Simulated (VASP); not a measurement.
# Ti17GeO36 (a cell with a defect) in VASP: single point with LDA

Aim: the single point of Ti17GeO36 (a cell with a defect) with LDA.

Program: VASP 6.6.1. These are calculated values, not measurements. Logs are shortened: lines on timing, memory, paths and dates and some standing lists are left out, and cuts for length are marked.

### 1 The cell of the first run

The cell holds a defect, 54 atoms: a = 9.331 Å, b = 9.331 Å, c = 9.331 Å, α = 105.07°, β = 105.07°, γ = 118.70°.

### 2 Single point, LDA

The input, INCAR:

```
SYSTEM = Ti17GeO36
  ALGO = Normal
  EDIFF = 1E-7
  ENCUT = 520
  ISIF = 2
  ISMEAR = 0
  LASPH = .True.
  LCHARG = .False.
  LREAL = Auto
  LUSENCCL = .False.
  LWAVE = .False.
  NBANDS = 250
  NELM = 80
  PREC = Accurate
  SIGMA = 0.01
```

The input, KPOINTS:

```
k-points
0
Gamma
  2 2 2
  0 0 0
```

The input, POSCAR:

```
Ti17GeO36
1.0
   -5.6763000000      5.6763000000      4.7573000000
    5.6763000000     -5.6763000000      4.7573000000
    5.6763000000      5.6763000000     -4.7573000000
Ge Ti O
1 17 36
Direct
    0.0000000000      0.0000000000      0.0000000000
    0.6667709734      0.6667709734      0.3335419469
    0.3332290266      0.3332290266      0.6664580531
    0.3332290266      0.6667709734      0.0000000000
    0.0014237562      0.3334262499      0.3320024937
    0.6665737501     -0.0014237562      0.6679975063
    0.6667709734      0.3332290266      0.0000000000
    0.3305787375     -0.0014237562      0.3320024937
    0.0014237562      0.6694212625      0.6679975063
    0.4173522686      0.2497823993      0.1675698693
    0.0829427628      0.9170572372      0.5000000000
    0.7502176007      0.5826477314      0.8324301307
    0.7502176007      0.9177874701      0.1675698693
    0.4170572372      0.5829427628      0.5000000000
    0.0822125299      0.2497823993      0.8324301307
    0.0829427628      0.5829427628      0.1658855256
    0.7500000000      0.2500000000      0.5000000000
    0.4170572372      0.9170572372      0.8341144744
    0.1971545422      0.1971545422      0.0000000000
    0.8742474132      0.8743932401      0.3336295323
    0.5407637078      0.5406178808      0.6663704677
    0.5407637078      0.8743932401      0.0001458270
    0.2071345768      0.5400654517      0.3329308749
    0.8742878838      0.2063569122      0.6679309717
    0.8742474132      0.5406178808     -0.0001458270
    0.5384259405      0.2063569122      0.3320690283
    0.2071345768      0.8742037019      0.6670691251
    0.6199142632      0.4556193087      0.1642949546
    0.2920519075      0.1245203207      0.5020936700
    0.9604534339      0.7945355044      0.8340820705
    0.9604534339      0.1263713635      0.1659179295
    0.6224266506      0.7899582375      0.4979063300
    0.2913243541      0.4556193087      0.8357050454
    0.2920519075      0.7899582375      0.1675315869
    0.9560528931      0.4560528931      0.5000000000
    0.6224266506      0.1245203207      0.8324684131
    0.2054644956      0.0395465661      0.1659179295
    0.8754796793      0.7079480925      0.4979063300
    0.5443806913      0.3800857368      0.8357050454
    0.5443806913      0.7086756459      0.1642949546
    0.2100417625      0.3775733494      0.5020936700
    0.8736286365      0.0395465661      0.8340820705
    0.8754796793      0.3775733494      0.1675315869
    0.5439471069      0.0439471069      0.5000000000
    0.2100417625      0.7079480925      0.8324684131
    0.8028454578      0.8028454578      0.0000000000
    0.4593821192      0.4592362922      0.3336295323
    0.1256067599      0.1257525868      0.6663704677
    0.1256067599      0.4592362922     -0.0001458270
    0.7936430878      0.1257121162      0.3320690283
    0.4599345483      0.7928654232      0.6670691251
    0.4593821192      0.1257525868      0.0001458270
    0.1257962981      0.7928654232      0.3329308749
    0.7936430878      0.4615740595      0.6679309717
```

Potentials or basis: VASP PAW LDA potentials, release 64 (Ge_d, Ti_sv, O).

Run with:

```sh
$ cat potpaw_LDA.64/Ge_d/POTCAR potpaw_LDA.64/Ti_sv/POTCAR potpaw_LDA.64/O/POTCAR > POTCAR
$ mpirun -np 1 vasp_std > vasp.out
```

OUTCAR:

```text
SYSTEM = Ti17GeO36
   EDIFF = 1E-7
   ENCUT = 520
   ISIF = 2
   ISMEAR = 0
   LASPH = .True.
   LREAL = Auto
   NELM = 80
   PREC = Accurate

 ion  position               nearest neighbor table
   1  0.000  0.000  0.000-  19 1.88  46 1.88  37 1.92  30 1.92  42 1.92  31 1.92
   2  0.667  0.667  0.334-  38 1.93  32 1.93  28 1.94  40 1.94  47 1.97  20 1.97
   3  0.333  0.333  0.666-  29 1.93  41 1.93  39 1.94  33 1.94  21 1.97  48 1.97
   4  0.333  0.667  0.000-  34 1.93  45 1.93  40 1.94  33 1.94  22 1.97  49 1.97
   5  0.001  0.333  0.332-  31 1.93  41 1.94  43 1.94  35 1.96  23 1.96  50 1.98
   6  0.667  0.999  0.668-  42 1.93  32 1.94  36 1.94  44 1.96  51 1.96  24 1.98
[... 10 lines left out ...]
  17  0.750  0.250  0.500-  24 1.95  50 1.95  26 1.95  54 1.95  35 1.96  44 1.96
  18  0.417  0.917  0.834-  52 1.93  22 1.93  27 1.94  51 1.94  45 1.97  36 1.97
  19  0.197  0.197  0.000-   1 1.88  10 1.97  15 1.97
  20  0.874  0.874  0.334-  11 1.93  13 1.94   2 1.97
  21  0.541  0.541  0.666-  14 1.93  12 1.94   3 1.97
  22  0.541  0.874  0.000-  18 1.93  13 1.94   4 1.97
  23  0.207  0.540  0.333-  14 1.94  16 1.94   5 1.96
  24  0.874  0.206  0.668-  15 1.91  17 1.95   6 1.98
[... 28 lines left out ...]
  53  0.126  0.793  0.333-  11 1.94  16 1.94   8 1.96
  54  0.794  0.462  0.668-  12 1.91  17 1.95   9 1.98

  LATTYP: Found a body centered tetragonal cell.
 ALAT       =    11.3526000000
 C/A-ratio  =     0.8380987615

  Lattice vectors:

 A1 = (  -5.6763000000,   5.6763000000,   4.7573000000)
 A2 = (   5.6763000000,  -5.6763000000,   4.7573000000)
 A3 = (   5.6763000000,   5.6763000000,  -4.7573000000)

Analysis of symmetry for initial positions (statically):
=====================================================================
 Subroutine PRICEL returns:
 Original cell was already a primitive cell.

 Routine SETGRP: Setting up the symmetry group for a
 body centered tetragonal supercell.

 Subroutine GETGRP returns: Found  8 space group operations
 (whereof  8 operations were pure point group operations)
 out of a pool of 16 trial point group operations.

The static configuration has the point symmetry D_2d.

Analysis of symmetry for dynamics (positions and initial velocities):
=====================================================================
 Subroutine PRICEL returns:
 Original cell was already a primitive cell.

 Routine SETGRP: Setting up the symmetry group for a
 body centered tetragonal supercell.

 Subroutine GETGRP returns: Found  8 space group operations
 (whereof  8 operations were pure point group operations)
 out of a pool of 16 trial point group operations.

The dynamic configuration has the point symmetry D_2d.

 Subroutine INISYM returns: Found  8 space group operations
 (whereof  8 operations are pure point group operations),
 and found     1 'primitive' translations

----------------------------------------------------------------------------------------

                                     Primitive cell

  volume of cell :     613.1281

  direct lattice vectors                    reciprocal lattice vectors
    -5.676300000  5.676300000  4.757300000     0.000000000  0.088085549  0.105101633
     5.676300000 -5.676300000  4.757300000     0.088085549  0.000000000  0.105101633
     5.676300000  5.676300000 -4.757300000     0.088085549  0.088085549  0.000000000

  length of vectors
     9.331273582  9.331273582  9.331273582     0.137132845  0.137132845  0.124571778

  position of ions in fractional coordinates (direct lattice)
     0.000000000  0.000000000  0.000000000
     0.666770973  0.666770973  0.333541947
     0.333229027  0.333229027  0.666458053
     0.333229027  0.666770973  0.000000000
     0.001423756  0.333426250  0.332002494
     0.666573750  0.998576244  0.667997506
[... 46 lines left out ...]
     0.125796298  0.792865423  0.332930875
     0.793643088  0.461574060  0.667930972

  ion indices of the primitive-cell ions
   primitive index   ion index
                 1           1
                 2           2
                 3           3
                 4           4
                 5           5
                 6           6
[... 46 lines left out ...]
                53          53
                54          54

----------------------------------------------------------------------------------------

 KPOINTS: k-points

Automatic generation of k-mesh.
 Grid dimensions read from file:
 generate k-points for:    2    2    2

 Generating k-lattice:

  Cartesian coordinates                     Fractional coordinates (reciprocal lattice)
     0.000000000  0.044042774  0.052550817     0.500000000  0.000000000  0.000000000
     0.044042774  0.000000000  0.052550817     0.000000000  0.500000000  0.000000000
     0.044042774  0.044042774  0.000000000     0.000000000  0.000000000  0.500000000

  Length of vectors
     0.068566423  0.068566423  0.062285889

  Shift w.r.t. Gamma in fractional coordinates (k-lattice)
     0.000000000  0.000000000  0.000000000

 Subroutine IBZKPT returns following result:
 ===========================================

 Found      4 irreducible k-points:

 Following reciprocal coordinates:
            Coordinates               Weight
  0.000000  0.000000  0.000000      1.000000
  0.500000  0.000000  0.000000      4.000000
  0.500000  0.500000  0.000000      2.000000
  0.500000  0.500000  0.500000      1.000000
   k-points           NKPTS =      4   k-points in BZ     NKDIM =      4   number of bands    NBANDS=    250
   number of dos      NEDOS =    301   number of ions     NIONS =     54
   total plane-waves  NPLWV = 343000
   dimension x,y,z NGX =    70 NGY =   70 NGZ =   70
   dimension x,y,z NGXF=   140 NGYF=  140 NGZF=  140
   ions per type =               1  17  36
   NGX,Y,Z   is equivalent  to a cutoff of  12.47, 12.47, 12.47 a.u.
   NGXF,Y,Z  is equivalent  to a cutoff of  24.94, 24.94, 24.94 a.u.
 SYSTEM =  Ti17GeO36
   PREC   = accura    normal or accurate (medium, high low for compatibility)
   ISTART =      0    job   : 0-new  1-cont  2-samecut
   ICHARG =      2    charge: 1-file 2-atom 10-const
   ISPIN  =      1    spin polarized calculation?
   LNONCOLLINEAR =      F non collinear calculations
   LSORBIT =      F    spin-orbit coupling
   LASPH  =      T    aspherical Exc in radial PAW
   ENCUT  =  520.0 eV  38.22 Ry    6.18 a.u.  17.35 17.35 17.35*2*pi/ulx,y,z
   NELM   =     80;   NELMIN=  2; NELMDL= -5     # of ELM steps
   EDIFF  = 0.1E-06   stopping-criterion for ELM
   LREAL  =      T    real-space projection
   EDIFFG = 0.1E-05   stopping-criterion for IOM
   NSW    =      0    number of steps for IOM
   IBRION =     -1    ionic relax: 0-MD 1-quasi-New 2-CG
   NFREE  =      0    steps in history (QN), initial steepest desc. (CG)
   ISIF   =      2    stress and relaxation
   ISYM   =      2    0-nonsym 1-usesym 2-fastsym
   POTIM  = 0.5000    time-step for ionic-motion
   TEBEG  =    0.0;   TEEND  =   0.0 temperature during run
   PSTRESS=    0.0 pullay stress
   NELECT =     434.0000    total number of electrons
   NUPDOWN=      -1.0000    fix difference up-down
   EMIN   =  10.00;   EMAX   =-10.00  energy-range for DOS
   EFERMI =   0.00;   METHOD = LEGACY
   ISMEAR =     0;   SIGMA  =   0.01  broadening in eV -4-tet -1-fermi 0-gaus
   EFERMI_NEDOS =   21; number of points for ismear=-14 and -15
   IALGO  =     38    algorithm
   IMIX   =      4    mixing-type and parameters
     AMIX     =   0.40;   BMIX     =  1.00
     AMIX_MAG =   1.60;   BMIX_MAG =  1.00
  volume/ion in A,a.u.               =      11.35        76.62
  Fermi-wavevector in a.u.,A,eV,Ry     =   1.458997  2.757104 28.962336  2.128672
  Thomas-Fermi vector in A             =   2.575616
   LORBIT       =      0    0 simple, 1 ext, 2 COOP (PROOUT), +10 PAW based schemes
   GGA     = CA    functional components
   LHFCALC =     F    Hartree Fock is set to
   AEXX    =    0.0000 exact exchange contribution
   IVDW    =     0    specifies the selected vdW correction
   LEPSILON=     F    determine dielectric tensor
   LRPA    =     F    only Hartree local field effects (RPA)
 non-spin polarized calculation
 Gauss-broadening in eV      SIGMA  =   0.01
  energy-cutoff  :      520.00
  volume of cell :      613.13
 maximum number of plane-waves:     16554
 NGX is ok and might be reduce to    70
   NGX = 35   NGY = 35   NGZ = 35

 number of electron     434.0000026 magnetization

 Free energy of the ion-electron system (eV)
  ---------------------------------------------------
  ext. energy  EPLUGINS =         0.00000000
  ---------------------------------------------------
  free energy    TOTEN  =      -521.42417606 eV

  energy without entropy =     -521.42417606  energy(sigma->0) =     -521.42417606

 E-fermi :   3.1373     XC(G=0): -11.3431

 val. band max:        3.0110573526   @ k =   0.5000   0.5000   0.0000
 cond. band min:       5.1501306382   @ k =   0.0000   0.0000   0.0000
 fundamental gap:      2.1390732856
 Fermi energy:         3.1373052826

 k-point     1 :       0.0000    0.0000    0.0000
  band No.  band energies     occupation
      1     -52.6607      2.00000
      2     -52.5886      2.00000
      3     -52.5781      2.00000
      4     -52.5718      2.00000
      5     -52.5718      2.00000
      6     -52.5639      2.00000
[... 221 lines left out ...]
    228       6.2264      0.00000
    229       6.3208      0.00000

 k-point     2 :       0.5000    0.0000    0.0000
  band No.  band energies     occupation
      1     -52.6606      2.00000
      2     -52.5827      2.00000
      3     -52.5795      2.00000
      4     -52.5779      2.00000
      5     -52.5746      2.00000
      6     -52.5654      2.00000
[... 221 lines left out ...]
    228       6.2552      0.00000
    229       6.2598      0.00000

 k-point     3 :       0.5000    0.5000    0.0000
  band No.  band energies     occupation
      1     -52.6607      2.00000
      2     -52.5849      2.00000
      3     -52.5845      2.00000
      4     -52.5718      2.00000
      5     -52.5695      2.00000
      6     -52.5641      2.00000
[... 221 lines left out ...]
    228       6.1606      0.00000
    229       6.2068      0.00000

 k-point     4 :       0.5000    0.5000    0.5000
  band No.  band energies     occupation
      1     -52.6607      2.00000
      2     -52.5841      2.00000
      3     -52.5841      2.00000
      4     -52.5765      2.00000
      5     -52.5685      2.00000
      6     -52.5638      2.00000
[... 221 lines left out ...]
    228       6.2292      0.00000
    229       6.2791      0.00000
 [bands above 229 left out]

------------------------ aborting loop because EDIFF is reached ----------------------------------------

  FORCE on cell =-STRESS in cart. coord.  units (eV):
  Direction    XX          YY          ZZ          XY          YZ          ZX
  --------------------------------------------------------------------------------------
  -------------------------------------------------------------------------------------
  Total      -24.9286182    -24.9286182    -14.5012458      0.0000000     -0.0000000      0.0000000
  in kB      -65.1414732    -65.1414732    -37.8934969      0.0000000     -0.0000000      0.0000000
  external PRESSURE =     -56.0588145 kB  Pullay stress =       0.0000000 kB

 VOLUME and BASIS-vectors are now :
 -----------------------------------------------------------------------------
  energy-cutoff  :      520.00
  volume of cell :      613.13
      direct lattice vectors                 reciprocal lattice vectors
    -5.676300000  5.676300000  4.757300000     0.000000000  0.088085549  0.105101633
     5.676300000 -5.676300000  4.757300000     0.088085549  0.000000000  0.105101633
     5.676300000  5.676300000 -4.757300000     0.088085549  0.088085549  0.000000000

 POSITION                                       TOTAL-FORCE (eV/Angst)
 -----------------------------------------------------------------------------------
      0.00000      0.00000      0.00000        -0.000000      0.000000      0.000000
      1.89328      1.89328      4.75730        -0.020934     -0.020934      0.000000
      3.78302      3.78302      0.00000         0.020934      0.020934      0.000000
      1.89328     -1.89328      4.75730        -0.020934      0.020934      0.000000
      3.76909      0.00000      0.01355         0.003719      0.000000     -0.010491
      5.67630      1.90721      4.74375        -0.000000     -0.003719      0.010491
[... 46 lines left out ...]
      5.67630     -1.89667      2.78650        -0.000000     -0.001086     -0.039155
      1.90645      5.67630      2.79390        -0.017530      0.000000     -0.028727
 -----------------------------------------------------------------------------------
    total drift:                               -0.000009      0.000009      0.000000

  FREE ENERGIE OF THE ION-ELECTRON SYSTEM (eV)
  ---------------------------------------------------
  free  energy   TOTEN  =      -521.4241760552 eV

  energy  without entropy=     -521.4241760552  energy(sigma->0) =     -521.42417606
```

It took 94 s on 1 × NVIDIA H100 80GB with 1 thread of Intel Xeon Platinum 8481C at 2.70GHz (Sapphire Rapids), shared host; peak memory 1.7 GiB.

Results:

- Free energy: -521.4242 eV
- Pressure: -5.6 GPa
- Largest force: 0.070 eV/Å
- Band gap on the k mesh: 2.14 eV

Forces on the atoms (eV/Å):
```
Ge   0.000  0.000  0.000
Ti  -0.021 -0.021  0.000
Ti   0.021  0.021  0.000
Ti  -0.021  0.021  0.000
Ti   0.004  0.000 -0.010
Ti   0.000 -0.004  0.010
Ti   0.021 -0.021  0.000
Ti   0.000  0.004  0.010
Ti  -0.004  0.000 -0.010
Ti   0.000 -0.026 -0.008
Ti   0.004 -0.004  0.000
Ti   0.026  0.000  0.008
Ti  -0.026  0.000  0.008
Ti  -0.004  0.004  0.000
Ti   0.000  0.026 -0.008
Ti  -0.004 -0.004  0.000
Ti   0.000  0.000  0.000
Ti   0.004  0.004  0.000
O    0.000  0.000  0.070
O    0.003  0.004  0.034
O   -0.003 -0.004  0.034
O    0.003 -0.004  0.034
O   -0.001  0.000  0.039
O    0.000 -0.018  0.029
O   -0.003  0.004  0.034
O    0.000  0.018  0.029
O    0.001  0.000  0.039
O    0.000  0.001  0.034
O   -0.014  0.002  0.034
O    0.002  0.000  0.026
O   -0.002  0.000  0.026
O    0.014 -0.002  0.034
O    0.000 -0.001  0.034
O    0.014  0.002  0.034
O    0.000  0.000  0.041
O   -0.014 -0.002  0.034
O    0.000 -0.002 -0.026
O   -0.002  0.014 -0.034
O   -0.001  0.000 -0.034
O    0.001  0.000 -0.034
O    0.002 -0.014 -0.034
O    0.000  0.002 -0.026
O    0.002  0.014 -0.034
O    0.000  0.000 -0.041
O   -0.002 -0.014 -0.034
O    0.000  0.000 -0.070
O    0.004  0.003 -0.034
O   -0.004 -0.003 -0.034
O    0.004 -0.003 -0.034
O    0.018  0.000 -0.029
O    0.000  0.001 -0.039
O   -0.004  0.003 -0.034
O    0.000 -0.001 -0.039
O   -0.018  0.000 -0.029
```

Levels at points of the mesh, in eV from the valence-band top:
```csv
k point,band 215,band 216,band 217,band 218,band 219,band 220
"(0.00, 0.00, 0.00)",-0.06,-0.06,-0.03,2.14,2.83,2.89
"(0.50, 0.00, 0.00)",-0.31,-0.22,-0.18,2.61,2.67,2.93
"(0.50, 0.50, 0.00)",-0.21,-0.03,0.00,2.86,2.90,2.95
"(0.50, 0.50, 0.50)",-0.09,-0.08,-0.08,2.42,2.59,2.77
```

Caveat: the k points lie up to 0.43 Å⁻¹ apart.
